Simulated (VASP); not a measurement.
# La36HO54 (a cell with a defect) in VASP: single point with PBE

Aim: the single point of La36HO54 (a cell with a defect) with PBE.

All numbers are computed with VASP 6.6.1; they aren't measurements. Logs are shortened: lines on timing, memory, paths and dates and some standing lists are left out, and cuts for length are marked.

## (1) The cell of the first run

The cell holds a defect, 91 atoms: a = 11.822 Å, b = 11.822 Å, c = 12.376 Å, α = 90.00°, β = 90.00°, γ = 120.00°.

## (2) Single point, PBE

Contents of INCAR:

```
ALGO     = Normal         # electronic algorithm
EDIFF    = 1E-6           # SCF threshold, eV
ENCUT    = 520            # plane-wave cutoff, eV
GGA      = PE             # functional
GGA_COMPAT= False        
ISIF     = 2              # what is computed and relaxed
ISMEAR   = 0              # smearing method
LASPH    = True           # aspherical terms in the spheres
LCHARG   = True           # write CHGCAR
LELF     = True           # ELF
LMAXMIX  = 6              # l up to which the mixer works
LREAL    = Auto         
LVHAR    = True         
LWAVE    = False          # write WAVECAR
NBANDS   = 412            # bands
NELECT   = 720.0        
NELM     = 200            # most SCF steps
PREC     = Accurate       # precision mode
SIGMA    = 0.01           # smearing width, eV
```

Contents of KPOINTS:

```
k-points
0
Gamma
  1 1 1
```

Contents of POSCAR:

```
La36HO54
1.0
   11.8217180600     -0.0000000912      0.0000000000
   -5.9108589510     10.2379082006      0.0000000000
    0.0000000000      0.0000000000     12.3757188400
La O H
36 54 1
Direct
    0.2195987749      0.1091182652      0.3761681662
    0.1145480818      0.2263051444      0.1253923438
    0.2198876172      0.1097273957      0.8762281027
    0.1109664876      0.2209041445      0.6236287669
    0.2292059664      0.4473102002      0.3797201393
    0.1145429468      0.5536161341      0.1253671325
    0.2227302922      0.4440499402      0.8776024378
    0.1109525300      0.5554374001      0.6236353949
    0.2195970552      0.7758335193      0.3761737992
    0.1105873437      0.8879701442      0.1215709567
    0.2199063989      0.7755432705      0.8762190826
    0.1107406032      0.8880559843      0.6238239439
    0.5581246083      0.1117684241      0.3752102899
    0.4420071348      0.2177726841      0.1195258315
    0.5573205346      0.1113451435      0.8758141971
    0.4413987700      0.2188675127      0.6248865700
    0.5535122808      0.4252268645      0.3726163084
    0.4512220700      0.5583035094      0.1243893879
    0.5551135358      0.4432732277      0.8759671464
    0.4410761549      0.5531810000      0.6270742050
    0.5534871552      0.7936558074      0.3726294518
    0.4420149227      0.8896219957      0.1195331955
    0.5551131565      0.7771891249      0.8759497553
    0.4414194690      0.8879116249      0.6248853745
    0.8920098759      0.1131217857      0.3760138129
    0.7798288569      0.2225826516      0.1236785884
    0.8892660207      0.1094239681      0.8780332927
    0.7777345407      0.2215459048      0.6246776574
    0.8920129257      0.4442559031      0.3759982359
    0.7781293341      0.5536475665      0.1240838409
    0.8892568761      0.4452027009      0.8780447743
    0.7795181549      0.5524704962      0.6261731218
    0.8927375444      0.7790481662      0.3724852704
    0.7781058385      0.8898375218      0.1240925855
    0.8884544470      0.7769242846      0.8762786275
    0.7795211299      0.8924052645      0.6261579389
    0.2199404463      0.1101812366      0.1746530628
    0.1137120577      0.2256284470      0.3234934082
   -0.0034411222     -0.0028632680     -0.0023680978
    0.2203588622      0.1092496548      0.6795209959
    0.1107431552      0.2220493266      0.8227283909
    0.0019456759      0.0013474394      0.4989683492
    0.2343551771      0.4498642748      0.1846711806
    0.1136924899      0.5534485034      0.3234576131
    0.0080486934      0.3366965698      0.0048473778
    0.2226894744      0.4440372578      0.6750017412
    0.1107426253      0.5540735589      0.8227430636
    0.0000556838      0.3327369876      0.4999475866
    0.2199556477      0.7751302511      0.1746593824
    0.1104944136      0.8879343662      0.3206554031
   -0.0034132485      0.6647992450     -0.0023278134
    0.2203822249      0.7764980561      0.6795122704
    0.1091925534      0.8872757719      0.8230807648
    0.0019351069      0.6659614151      0.4989706010
    0.5584019705      0.1118919905      0.1732305388
    0.4397979605      0.2126235528      0.3179042696
    0.3322533777     -0.0011987032      0.0020775900
    0.5565967533      0.1109811432      0.6787961275
    0.4435768750      0.2210030214      0.8244744778
    0.3305541121     -0.0020158601      0.5038691333
    0.5537242869      0.4393924248      0.1785192952
    0.4655592321      0.5654716709      0.3455261262
    0.3347832210      0.3372883599     -0.0000031861
    0.5556893127      0.4442454125      0.6748898627
    0.4444804329      0.5549123781      0.8204296397
    0.3311088812      0.3234457456      0.4994313687
    0.5537111360      0.7797002594      0.1785535709
    0.4398111834      0.8925744585      0.3179117519
    0.3348067257      0.6628647616     -0.0000086315
    0.5556751376      0.7767794969      0.6748369962
    0.4435907220      0.8879383752      0.8244626660
    0.3310579976      0.6730585233      0.4993349034
    0.8911476740      0.1111980352      0.1777308165
    0.7793466735      0.2223548409      0.3214076134
    0.6693236767     -0.0017829805     -0.0010084551
    0.8880903329      0.1105240339      0.6770117756
    0.7797016870      0.2225320030      0.8247204633
    0.6622710634      0.0000268869      0.4959546506
    0.8911398802      0.4452996436      0.1777018439
    0.7770723777      0.5542563867      0.3246783350
    0.6693117413      0.3364505460     -0.0010366970
    0.8880807311      0.4429294212      0.6770286686
    0.7775189830      0.5545972680      0.8215995564
    0.6622678555      0.3276587755      0.4959481949
    0.8880500149      0.7767083599      0.1766916835
    0.7770450960      0.8881634469      0.3247115918
    0.6619321618      0.6636869956      0.0018313754
    0.8856868663      0.7755326581      0.6743948962
    0.7775086997      0.8882924624      0.8215717687
    0.6739669757      0.6696183000      0.5049885227
    0.6085940774      0.6369791332      0.4464335811
```

Potentials or basis: VASP PAW PBE potentials, release 64 (La, O, H).

On the command line:

```console
$ cat potpaw_PBE.64/La/POTCAR potpaw_PBE.64/O/POTCAR potpaw_PBE.64/H/POTCAR > POTCAR
$ mpirun -np 1 vasp_gam > vasp.out
```

OUTCAR:

```text
EDIFF = 1E-6
   ENCUT = 520
   GGA = PE
   ISIF = 2
   ISMEAR = 0
   LASPH = True
   LREAL = Auto
   NELECT = 720.0
   NELM = 200
   PREC = Accurate

 ion  position               nearest neighbor table
   1  0.220  0.109  0.376-  50 2.37  56 2.37  38 2.37  37 2.49  66 2.67  42 2.70  60 2.77
   2  0.115  0.226  0.125-  37 2.35  73 2.38  43 2.41  38 2.45  45 2.68  63 2.74
   3  0.220  0.110  0.876-  41 2.36  53 2.37  59 2.38  40 2.43  39 2.74  57 2.77  63 2.79
   4  0.111  0.221  0.624-  40 2.37  46 2.37  76 2.38  41 2.46  42 2.73  66 2.73  48 2.75
   5  0.229  0.447  0.380-  44 2.37  38 2.37  43 2.41  62 2.46  72 2.75  66 2.75  48 2.78
   6  0.115  0.554  0.125-  49 2.35  79 2.38  43 2.41  44 2.45  45 2.68  69 2.74
   7  0.223  0.444  0.878-  41 2.37  47 2.37  65 2.38  46 2.51  45 2.70  69 2.70  63 2.70
   8  0.111  0.555  0.624-  52 2.37  46 2.37  82 2.38  47 2.46  54 2.73  72 2.73  48 2.75
   9  0.220  0.776  0.376-  50 2.37  68 2.37  44 2.37  49 2.49  72 2.67  54 2.70  60 2.77
  10  0.111  0.888  0.122-  49 2.37  37 2.37  85 2.38  50 2.46  57 2.71  51 2.75  39 2.75
  11  0.220  0.776  0.876-  47 2.36  53 2.37  71 2.38  52 2.43  51 2.74  57 2.77  69 2.79
  12  0.111  0.888  0.624-  40 2.37  52 2.37  88 2.39  53 2.47  60 2.70  42 2.75  54 2.75
  13  0.558  0.112  0.375-  56 2.36  68 2.36  74 2.36  55 2.50  84 2.67  78 2.67  60 2.82
  14  0.442  0.218  0.120-  55 2.37  37 2.37  61 2.38  56 2.46  57 2.67  63 2.75  81 2.77
  15  0.557  0.111  0.876-  77 2.36  59 2.37  71 2.37  58 2.44  81 2.76  75 2.76  57 2.78
  16  0.441  0.219  0.625-  40 2.36  58 2.38  64 2.39  59 2.47  66 2.69  60 2.71  84 2.77
  17  0.554  0.425  0.373-  56 2.28  80 2.37  62 2.38  61 2.41  84 2.61  66 2.77
[... 58 lines left out ...]
  76  0.888  0.111  0.677-  36 2.32  28 2.36   4 2.38  27 2.49
  77  0.780  0.223  0.825-  15 2.36  27 2.37  31 2.37  28 2.48
  78  0.662  0.000  0.496-  21 2.61  13 2.67  24 2.77  28 2.77  25 2.78  36 2.81
  79  0.891  0.445  0.178-  30 2.36  26 2.38   6 2.38  29 2.45
  80  0.777  0.554  0.325-  17 2.37  33 2.38  29 2.39  30 2.48
  81  0.669  0.336  0.999-  31 2.70  30 2.71  19 2.73  15 2.76  14 2.77  26 2.77
  82  0.888  0.443  0.677-  32 2.32  28 2.36   8 2.38  31 2.49
  83  0.778  0.555  0.822-  31 2.37  19 2.37  35 2.37  32 2.42
  84  0.662  0.328  0.496-  17 2.61  13 2.67  16 2.77  28 2.77  29 2.78  32 2.81
  85  0.888  0.777  0.177-  30 2.37  34 2.37  10 2.38  33 2.42
  86  0.777  0.888  0.325-  21 2.37  33 2.38  25 2.39  34 2.48
  87  0.662  0.664  0.002-  18 2.64  23 2.74  19 2.74  34 2.77  30 2.77  35 2.79
  88  0.886  0.776  0.674-  36 2.36  32 2.36  12 2.39  35 2.50
  89  0.778  0.888  0.822-  27 2.37  23 2.37  35 2.37  36 2.42
  90  0.674  0.670  0.505-  91 0.99  32 2.73  36 2.73  33 2.78  20 2.82
  91  0.609  0.637  0.446-  90 0.99

  LATTYP: Found a hexagonal cell.
 ALAT       =    11.8217180600
 C/A-ratio  =     1.0468629667

  Lattice vectors:

 A1 = (  11.8217180600,  -0.0000000912,   0.0000000000)
[... 295 lines left out ...]
   NUPDOWN=      -1.0000    fix difference up-down
   EMIN   =  10.00;   EMAX   =-10.00  energy-range for DOS
   EFERMI =   0.00;   METHOD = LEGACY
   ISMEAR =     0;   SIGMA  =   0.01  broadening in eV -4-tet -1-fermi 0-gaus
   EFERMI_NEDOS =   21; number of points for ismear=-14 and -15
   IALGO  =     38    algorithm
   IMIX   =      4    mixing-type and parameters
     AMIX     =   0.40;   BMIX     =  1.00
     AMIX_MAG =   1.60;   BMIX_MAG =  1.00
  volume/ion in A,a.u.               =      16.46       111.08
  Fermi-wavevector in a.u.,A,eV,Ry     =   1.282424  2.423430 22.376289  1.644611
  Thomas-Fermi vector in A             =   2.414736
   LORBIT       =      0    0 simple, 1 ext, 2 COOP (PROOUT), +10 PAW based schemes
   GGA     = PE    functional components
   LHFCALC =     F    Hartree Fock is set to
   AEXX    =    0.0000 exact exchange contribution
   IVDW    =     0    specifies the selected vdW correction
   LEPSILON=     F    determine dielectric tensor
   LRPA    =     F    only Hartree local field effects (RPA)
 non-spin polarized calculation
 Gauss-broadening in eV      SIGMA  =   0.01
  energy-cutoff  :      520.00
  volume of cell :     1497.83
 maximum number of plane-waves:     20145
 NGX is ok and might be reduce to    90
   NGX = 43   NGY = 43   NGZ = 47

 number of electron     719.9999968 magnetization

 Free energy of the ion-electron system (eV)
  ---------------------------------------------------
  ext. energy  EPLUGINS =         0.00000000
  ---------------------------------------------------
  free energy    TOTEN  =      -763.68559774 eV

  energy without entropy =     -763.68559774  energy(sigma->0) =     -763.68559774

 E-fermi :   5.8424     XC(G=0): -10.3784

 val. band max:        5.7915663816   @ k =   0.0000   0.0000   0.0000
 cond. band min:       9.6403817227   @ k =   0.0000   0.0000   0.0000
 fundamental gap:      3.8488153411
 Fermi energy:         5.8424192318

 k-point     1 :       0.0000    0.0000    0.0000
  band No.  band energies     occupation
      1     -24.0428      2.00000
      2     -23.9633      2.00000
      3     -23.9493      2.00000
      4     -23.9211      2.00000
      5     -23.9200      2.00000
      6     -23.9136      2.00000
[... 364 lines left out ...]
    371      10.0752      0.00000
    372      10.1730      0.00000
 [bands above 372 left out]

------------------------ aborting loop because EDIFF is reached ----------------------------------------

  FORCE on cell =-STRESS in cart. coord.  units (eV):
  Direction    XX          YY          ZZ          XY          YZ          ZX
  --------------------------------------------------------------------------------------
  -------------------------------------------------------------------------------------
  Total       -9.0064785     -6.1086350     -8.9257193     -2.5208323     -0.7841815     -1.3348829
  in kB       -9.6339268     -6.5342011     -9.5475413     -2.6964495     -0.8388126     -1.4278793
  external PRESSURE =      -8.5718897 kB  Pullay stress =       0.0000000 kB

 VOLUME and BASIS-vectors are now :
 -----------------------------------------------------------------------------
  energy-cutoff  :      520.00
  volume of cell :     1497.83
      direct lattice vectors                 reciprocal lattice vectors
    11.821718060 -0.000000091  0.000000000     0.084590074  0.048838101  0.000000000
    -5.910858951 10.237908201  0.000000000     0.000000001  0.097676203  0.000000000
     0.000000000  0.000000000 12.375718840     0.000000000  0.000000000  0.080803387

 POSITION                                       TOTAL-FORCE (eV/Angst)
 -----------------------------------------------------------------------------------
      1.95105      1.11714      4.65535         0.000004      0.002391     -0.015305
      0.01650      2.31689      1.55182        -0.000749      0.001063      0.010504
      1.95087      1.12338     10.84395         0.000071     -0.000312     -0.012563
      0.00608      2.26160      7.71785         0.000813      0.003047      0.014464
      0.06562      4.57952      4.69931        -0.014617     -0.008904     -0.009028
     -1.91825      5.66787      1.55151         0.000780     -0.000253      0.011126
[... 83 lines left out ...]
      4.00943      6.85549      6.24960         0.070904      0.042766      0.079466
      3.42953      6.52133      5.52494        -0.071433     -0.040755     -0.085039
 -----------------------------------------------------------------------------------
    total drift:                                0.015382     -0.006396      0.012255

  FREE ENERGIE OF THE ION-ELECTRON SYSTEM (eV)
  ---------------------------------------------------
  free  energy   TOTEN  =      -763.6855977405 eV

  energy  without entropy=     -763.6855977405  energy(sigma->0) =     -763.68559774
```

It took 87 min on 1 thread of Intel Xeon 8259CL, shared host; peak memory 1.5 GiB.

What came out:

```
Free energy   : -763.6856 eV
Largest force : 0.118 eV/Å
```

Forces on the atoms (eV/Å):
```
La   0.000  0.002 -0.015
La  -0.001  0.001  0.011
La   0.000  0.000 -0.013
La   0.001  0.003  0.014
La  -0.015 -0.009 -0.009
La   0.001  0.000  0.011
La   0.000  0.000 -0.015
La   0.003 -0.001  0.014
La   0.003  0.000 -0.016
La   0.000  0.000  0.015
La  -0.001  0.001 -0.012
La  -0.002 -0.001  0.010
La   0.000 -0.002 -0.014
La   0.000  0.001  0.019
La   0.000  0.000 -0.014
La   0.002 -0.003  0.014
La   0.001 -0.009 -0.018
La  -0.005 -0.002  0.002
La  -0.001  0.001 -0.011
La  -0.011 -0.005  0.017
La  -0.009  0.006 -0.018
La   0.001 -0.002  0.018
La   0.000 -0.002 -0.012
La  -0.002  0.003  0.013
La   0.000  0.007 -0.014
La   0.000  0.001  0.011
La   0.001 -0.001 -0.013
La  -0.001  0.000  0.013
La   0.006 -0.004 -0.013
La   0.002 -0.004  0.013
La  -0.001  0.001 -0.014
La  -0.003  0.004  0.007
La   0.007  0.004 -0.010
La  -0.003  0.004  0.013
La   0.002  0.000 -0.016
La   0.001 -0.004  0.008
O    0.002 -0.001 -0.007
O    0.003  0.000  0.003
O    0.002  0.000  0.002
O    0.000 -0.001 -0.003
O   -0.001  0.000  0.004
O    0.001  0.000 -0.002
O    0.001  0.001  0.001
O   -0.002  0.001  0.002
O   -0.002  0.000 -0.001
O    0.003  0.001 -0.007
O    0.000  0.000  0.003
O   -0.003  0.000  0.000
O   -0.001  0.005 -0.007
O   -0.003 -0.004  0.004
O    0.000  0.000  0.002
O    0.000  0.000 -0.003
O   -0.002 -0.001  0.008
O    0.004  0.002 -0.001
O   -0.006 -0.002 -0.005
O    0.000  0.009  0.007
O    0.000  0.000  0.001
O    0.001  0.001 -0.002
O    0.000  0.002  0.004
O    0.003  0.003  0.001
O    0.001  0.000 -0.008
O    0.025  0.013  0.021
O   -0.001  0.002 -0.001
O   -0.001 -0.001 -0.004
O    0.002 -0.003  0.004
O   -0.003 -0.006  0.003
O   -0.001  0.002 -0.005
O    0.008 -0.003  0.009
O   -0.002 -0.002 -0.001
O    0.000 -0.003 -0.006
O    0.001 -0.001  0.004
O   -0.005  0.002  0.006
O    0.004 -0.004 -0.001
O   -0.001 -0.001  0.001
O    0.001  0.001  0.002
O   -0.001  0.000 -0.005
O    0.000 -0.001  0.007
O    0.004 -0.002 -0.001
O   -0.002  0.002 -0.001
O   -0.006  0.004  0.007
O    0.002  0.002  0.001
O    0.000 -0.003 -0.005
O   -0.001 -0.001  0.001
O   -0.001  0.002 -0.002
O    0.000  0.002 -0.005
O    0.001 -0.008  0.007
O    0.004  0.002 -0.004
O    0.003  0.000  0.002
O   -0.002  0.000  0.002
O    0.071  0.043  0.079
H   -0.071 -0.041 -0.085
```

Caveat: the k points lie up to 0.61 Å⁻¹ apart; the cell carries a net charge on a neutralising background, which shifts energy and pressure; the cell is charged against a uniform background, so pressure and absolute levels hang on convention; spin-orbit coupling is left out, which moves the levels of the heavy elements.
